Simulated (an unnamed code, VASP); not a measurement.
# ZnS: VASP beside the unnamed code

Wanted: the spread between two codes on one cell, functional and k mesh. The cell is taken from a series of runs on this material, whose earlier steps may have relaxed, scaled, displaced or heated it; both programs get it as it stands.

Program: the unnamed code. Level of theory: plane waves, with VASP 6.6.1 beside it; PBE. Results are calculated unless marked as measured.

## (1) The starting structure

The structure is tetragonal, space group I-4m2 (No. 119). The conventional cell has a = 3.695 Å, b = 3.695 Å, c = 5.689 Å, α = 90.00°, β = 90.00°, γ = 90.00°. S has 4 Zn at 2.33 Å nearest. Nearest to Zn lie 4 S at 2.33 Å. Farther neighbours and most contacts between anions are not listed.

## (2) the unnamed code: zone-centre phonons, PBE

The unnamed code runs on its PAW soft_1 files.

Second derivatives magnify differences that forces hide, and they need a tight electronic threshold.

The input, input.yaml:

```yaml
crystal:
  lattice:
    - [0.0, 2.6129576241, 2.8444660862]
    - [2.6129576241, 0.0, 2.8444660862]
    - [2.6129576241, 2.6129576241, 0.0]
  atoms:
    - { symbol: S, position: [0.0, 0.0, 0.0] }
    - { symbol: Zn, position: [0.75, 0.75, 0.75] }
kpoints:
  mp_grid: { grid: [12, 12, 12] }
hamiltonian:
  xc: pbe
  pseudopotentials: { kind: paw, paw: { folder: soft_1 } }
scf:
  occupations: { method: fixed }
output:
  eigenvalues: true
phonons:
  method: dfpt
  dielectric: true
  rigid_motions: translations
```

Started as:

```console
> dft run input.yaml --threads 4 --pin off --max-ram 10240MiB --backend cpu --events-out ev --progress --plain --runs-dir out
```

Numbers of over 12 decimals in the logs are rounded to 6 here.

Output:

```text
Engine: dft, aarch64-unknown-linux-gnu
Pseudopotentials: kind: paw
Pseudopotential: S, paw, valence charge 6, recommended cutoff 420 eV (normal), soft_1/S.paw
Pseudopotential: Zn, paw, valence charge 12, recommended cutoff 420 eV (normal), soft_1/Zn.paw
Functional definition: PBE
  parameter kappa = 0.804
  parameter beta = 0.066725
  exchange = pbe_x(kappa = kappa, mu = beta*pi^2/3)
  correlation = pbe_c(beta = beta)
Crystal: 2 atoms, lattice volume = 38.841 Å³
Basis set: ecut = 420 eV, 773 PW (Γ), exchange–correlation on 54×54×54 points (8 copies of the dense FFT grid, shifted against one another)
Bands: 13, of which v1, the nominal top of the filled ones, is band 9 counted from 1 (8 counted from 0)
Symmetry: 8 space group operations
k-points: 868 of 1728 (irreducible under 1 space group operation, time reversal used)
Non-local potential: S, projectors of the file, l = 0: 2, l = 1: 2, l = 2: 1
Non-local potential: Zn, projectors of the file, l = 0: 2, l = 1: 2, l = 2: 3, l = 3: 1
PAW form: soft (Blöchl's): semilocal exchange-correlation on the pseudo side does not see the compensation charge
PAW one-centre angular grid: S, 110 points (default); XC on 64 Gauss nodes
PAW one-centre angular grid: Zn, 590 points (default); XC on 64 Gauss nodes
Initial density: superposition of atomic densities (chi_scale 0.1, normalization cell, long waves kept (reshape's long-wave potential 0.00 eV rms))
Initial wavefunctions: pseudopotential atomic-orbital guess
Functional: x = pbe(κ = 0.804, μ = 0.219515), c = pbe(β = 0.066725)
SCF iter   1: F=—  HF=-4222.792921 eV  |F-HF|=—  |Δ(HF+E_count)|=         —  Δρ=4.14e-2  dr2=4.12e-1  ethr=3.10e-3  ⟨swp⟩=5.1  Hψ=67682  notcnv=0  defer=1720
preconditioner: auto → none  [insulator: Δε(μ)=2.239 eV  Ē_g=12.604 eV  n_scr=10 (ndim 8)  ℏωp=25.3 eV  f_vac=0.000  ε∞_Penn≈5.0]
SCF iter   2: F=—  HF=-4222.708151 eV  |F-HF|=—  |Δ(HF+E_count)|=   8.48e-2  Δρ=1.45e-2  dr2=4.51e-2  ethr=2.29e-3  ⟨swp⟩=2.0  Hψ=26736  notcnv=0  defer=1723
SCF iter   3: F=—  HF=-4222.701065 eV  |F-HF|=—  |Δ(HF+E_count)|=   7.09e-3  Δρ=1.05e-2  dr2=2.09e-2  ethr=2.50e-4  ⟨swp⟩=2.0  Hψ=19966  notcnv=0  defer=1734
SCF iter   4: F=—  HF=-4222.697532 eV  |F-HF|=—  |Δ(HF+E_count)|=   3.53e-3  Δρ=2.53e-3  dr2=1.75e-3  ethr=1.16e-4  ⟨swp⟩=2.0  Hψ=26910  notcnv=0  defer=1734
SCF iter   5: F=—  HF=-4222.697462 eV  |F-HF|=—  |Δ(HF+E_count)|=   7.07e-5  Δρ=6.37e-4  dr2=8.94e-5  ethr=9.71e-6  ⟨swp⟩=2.1  Hψ=19105  notcnv=0  defer=1736
SCF iter   6: F=—  HF=-4222.697498 eV  |F-HF|=—  |Δ(HF+E_count)|=   3.67e-5  Δρ=1.10e-4  dr2=2.13e-6  ethr=4.97e-7  ⟨swp⟩=2.7  Hψ=19839  notcnv=0  defer=995
SCF iter   7: F=—  HF=-4222.697499 eV  |F-HF|=—  |Δ(HF+E_count)|=   1.33e-7  Δρ=1.59e-5  dr2=5.42e-8  ethr=1.18e-8  ⟨swp⟩=2.0  Hψ=17595  notcnv=0
SCF iter   8: F=—  HF=-4222.697499 eV  |F-HF|=—  |Δ(HF+E_count)|=   2.17e-8  Δρ=1.33e-6  dr2=5.08e-10  ethr=3.01e-10  ⟨swp⟩=2.0  Hψ=18245  notcnv=0
SCF iter   9: F=-4222.697499 eV  HF=-4222.697499 eV  |F-HF|=4.55e-11  |Δ(HF+E_count)|=  1.08e-10  Δρ=3.27e-7  dr2=1.85e-11  ethr=1.00e-12  ⟨swp⟩=9.1  Hψ=84184  notcnv=0
SCF 1 converged in 9 iterations: F = -4222.697499 eV  dr2 = 1.85e-11
  greatest PAW one-centre occupation: 0.983 electrons in one spin orbital (limit 2), on the Zn atom at site 1 (counted from 0), in its partial waves of l = 2
NSCF: frozen V_eff on 3 k-points
DFPT response loops at Γ: preconditioner auto → none (the input reference at scf.mixing.eps_inf says where Resta's filter doesn't serve); β = 0.50; Broyden in place of MSR1
── the response to a field inside a basis, on 12×12×12 k-points: an SCF that follows is theirs, and a resumed run solves both again ──
Bands: 10, of which v1, the nominal top of the filled ones, is band 9 counted from 1 (8 counted from 0)
k-points: 468 of 1728 (irreducible under 2 space group operations, time reversal used)
Initial density: handed on by an earlier stage of this run
Initial wavefunctions: pseudopotential atomic-orbital guess (no wavefunctions were taken with the density)
Eigensolver: Dense (468 Hₖ)
SCF iter   1: F=—  HF=-4222.698075 eV  |F-HF|=—  |Δ(HF+E_count)|=         —  Δρ=3.73e-4  dr2=1.94e-5  ethr=1.00e-1
preconditioner: auto → none  [insulator: Δε(μ)=2.188 eV  Ē_g=9.911 eV  n_scr=10 (ndim 8)  ℏωp=25.3 eV  f_vac=0.022  ε∞_Penn≈7.5]
SCF iter   2: F=—  HF=-4222.698071 eV  |F-HF|=—  |Δ(HF+E_count)|=   4.03e-6  Δρ=4.15e-4  dr2=2.87e-5  ethr=1.08e-7
SCF iter   3: F=—  HF=-4222.698087 eV  |F-HF|=—  |Δ(HF+E_count)|=   1.60e-5  Δρ=3.90e-4  dr2=3.46e-5  ethr=1.08e-7
SCF iter   4: F=-4222.698070 eV  HF=-4222.698070 eV  |F-HF|=1.44e-8  |Δ(HF+E_count)|=   1.69e-5  Δρ=1.72e-5  dr2=5.56e-8  ethr=1.08e-7
SCF 1 converged in 4 iterations: F = -4222.698070 eV  dr2 = 5.56e-8
DFPT response loops at Γ: mixed as the last ones told, above
SCF converged after 9 iterations
Free energy (F): -4222.697499 eV
Harris-Foulkes:  -4222.697499 eV  (|F-HF|=4.55e-11)
Internal energy: -4222.697499 eV  (E = F + TS)
E sigma→0 (E₀):  -4222.697499 eV
Fermi energy:    6.084121 eV
--- Per-component energies (eV) ---
  E_band       = 7.578962
  E_kinetic    = 253.690302
  E_local      = -2255.217594  (includes V_loc(G=0)·N_el)
  E_nonlocal   = 854.693822
  E_hartree    = 859.168434
  E_xc         = -167.567513
  E_vxc        = -134.019439  (∫ρ·V_xc dr)
  E_paw        = -2506.438221  (= ΣΔE_a)
  E_vpaw       = -429.904511  (= ΣTr[D̂ρ^β])
  E_aug_tail   = -0.000258  (compensation charges beyond the density's cutoff)
  E_ewald      = -1261.026472
  E_smearing   = -0.000000  (= −TS)
  E_closure    = 0.000000  (closes the sum)
  Σ components = -4222.697499   (vs F -4222.697499, Δ=0.00e0)
--- Band table (eV; the first three rows and the last of 868) ---
  k-point 0: bands = [... 5 lower, 0.1021, 5.7258, 6.0841, 6.0841, 8.1119, 12.3713, 12.3858, 12.3858]
  k-point 1: bands = [... 5 lower, 0.0998, 5.3235, 5.8138, 6.0249, 8.5827, 12.2425, 12.5173, 12.5380]
  k-point 2: bands = [... 5 lower, 0.0949, 4.2564, 5.5705, 5.8721, 9.2227, 12.2033, 12.8429, 12.8451]
  k-point 867: bands = [... 5 lower, 0.2908, 0.6222, 4.8409, 5.3396, 9.1893, 12.6538, 13.2582, 14.9191]
--- Phonons (Γ-DFPT): 4 representative perturbations + reference, on 868 of 1728 k-points (Σ response iterations 12) ---
  k mesh reduced under 1 symmetry operation, with k and −k counted as one. Each operation leaves every solved perturbation unchanged. A smaller set is not considered because the run solves the response to a homogeneous field
  ASR residual: 2.772e-4 → 0.000e0 eV/Å²; symmetrization residual: 4.307e-6 eV/Å²
  ASR residual per site (eV/Å²): 4.53e-5 2.77e-4
  Γ frequencies (cm⁻¹): 0.00 0.00 0.00 271.01 271.01 283.61
  ε∞ (high-frequency dielectric tensor):
        5.854584     0.000000     0.000000
        0.000000     5.854584     0.000000
        0.000000     0.000000     6.206539
  ε⁰ (static dielectric tensor: ions relaxed, cell fixed):
        8.776633     0.000000     0.000000
        0.000000     8.776633     0.000000
        0.000000     0.000000     9.516431
  ε⁰ − ε∞ (ionic part):
        2.922049     0.000000     0.000000
        0.000000     2.922049     0.000000
        0.000000     0.000000     3.309892
  softest optical mode at Γ: 271.01 cm⁻¹; the repairs (sum rule, projections) moved no ω² at Γ by more than (1.17 cm⁻¹)²
  Born effective charges Z* (e; rows j = field, columns β = displacement):
    site 0:
        -1.90899    0.00000   -0.00000
         0.00000   -1.90899   -0.00000
         0.00000   -0.00000   -2.12621
    site 1:
         1.90899    0.00000    0.00000
         0.00000    1.90899    0.00000
         0.00000    0.00000    2.12621
  Z* charge neutrality: 9.731e-4 e pre-enforcement
  solved inside a basis spanned on kpoints, on 12×12×12 k-points, its susceptibility summed on 16×16×16: ε∞ is read to err by 1.6e-2, Z* by 1.3e-2 e (field_mesh: kpoints solves on kpoints); Z* is corrected for what the basis lacks
  optical modes at Γ without the LO–TO term, one row a degenerate level:
      ω (cm⁻¹)  modes    IR ((D/Å)²/amu)
        271.01      2             7.8168
        283.61      1             4.8484
  optical modes at Γ + LO–TO along q̂ = [1.0000, 0.0000, 0.0000]:
      ω (cm⁻¹)  modes    IR ((D/Å)²/amu)
        271.01      1             3.9084
        283.61      1             4.8484
        331.82      1             3.9084
  optical modes at Γ + LO–TO along q̂ = [0.0000, 1.0000, 0.0000]:
      ω (cm⁻¹)  modes    IR ((D/Å)²/amu)
        271.01      1             3.9084
        283.61      1             4.8484
        331.82      1             3.9084
  optical modes at Γ + LO–TO along q̂ = [0.0000, 0.0000, 1.0000]:
      ω (cm⁻¹)  modes    IR ((D/Å)²/amu)
        271.01      2             7.8168
        351.19      1             4.8484
```

Elapsed: 2 min, on 4 threads of Arm Neoverse V1, shared host; peak memory 1.8 GiB.

(Part 1 of 2 ends here.)

[Lines on the potential files, build, host, timing and source positions are cut from VASP's logs without a mark.]

[Logs are printed without paths, hosts, clocks, repeated set-up lines and the standing remarks that a program may print on its own settings, such as how far it seeks lower states.]

[Hosts, paths, dates, database ids (printed as entryN), source tags and the programs' standing remarks are cut or masked in the printed files.]

[VASP runs that did not converge can be left out without a line of their own.]
